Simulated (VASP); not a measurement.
Crystal: NaPt.

```xyz
2
Lattice="2.8510 0.0000 0.0000 -1.4255 2.4690 0.0000 0.0000 0.0000 4.8898" Properties=species:S:1:pos:R:3 pbc="T T T"
Na    1.4255    0.8230    2.4449
Pt    0.0000    1.6460    0.0000
```

* Program: VASP 6.6.1
* Task: relaxation of volume and atoms at fixed shape
* Functional: r2SCAN
* Potentials or basis: VASP PAW PBE potentials, release 64 (Na_pv, Pt)
* Cutoff: 600 eV
* k mesh: 7 × 7 × 4
* Occupations: methfessel-paxton, width 0.1 eV
* Spin: no spin polarisation

At the start: pressure -4.2 GPa; volume 17.21 Å³/atom.

Problem. How do energy, volume and symmetry change on relaxing?

Solution. Over 3 steps the energy falls by 11.1 meV/atom and the volume is 16.42 Å³/atom (-4.6 %); space group P-6m2 (No. 187, to 0.1 Å) before and after.

Step by step:
```tsv
step	energy change (eV)	largest force (eV/Å)	pressure (GPa)	volume (Å³)
1	0.0000	0.0000	-4.16	34.42
2	-0.0182	0.0000	2.24	32.24
3	-0.0222	0.0000	0.11	32.84
```

Final structure:
```
Na Pt
1.0
     2.80680    0.00000    0.00000
    -1.40340    2.43076    0.00000
     0.00000    0.00000    4.81407
Na Pt
1 1
Cartesian
  1.4034 0.8103 2.4070
  0.0000 1.6205 0.0000
```

Caveat: the k points lie up to 0.37 Å⁻¹ apart in the final cell, too coarse for converged energies and pressures of a metal; the PAW data sets were made with another functional, which shifts forces and pressure a little.

Run time: the r2SCAN cell relaxation behind this (2 atoms in its input) took 2.4 min (wall time) on one MPI rank of Intel Xeon 8481C. Command: `mpirun -np 1 vasp_std > vasp.out`. The host was shared with other jobs.
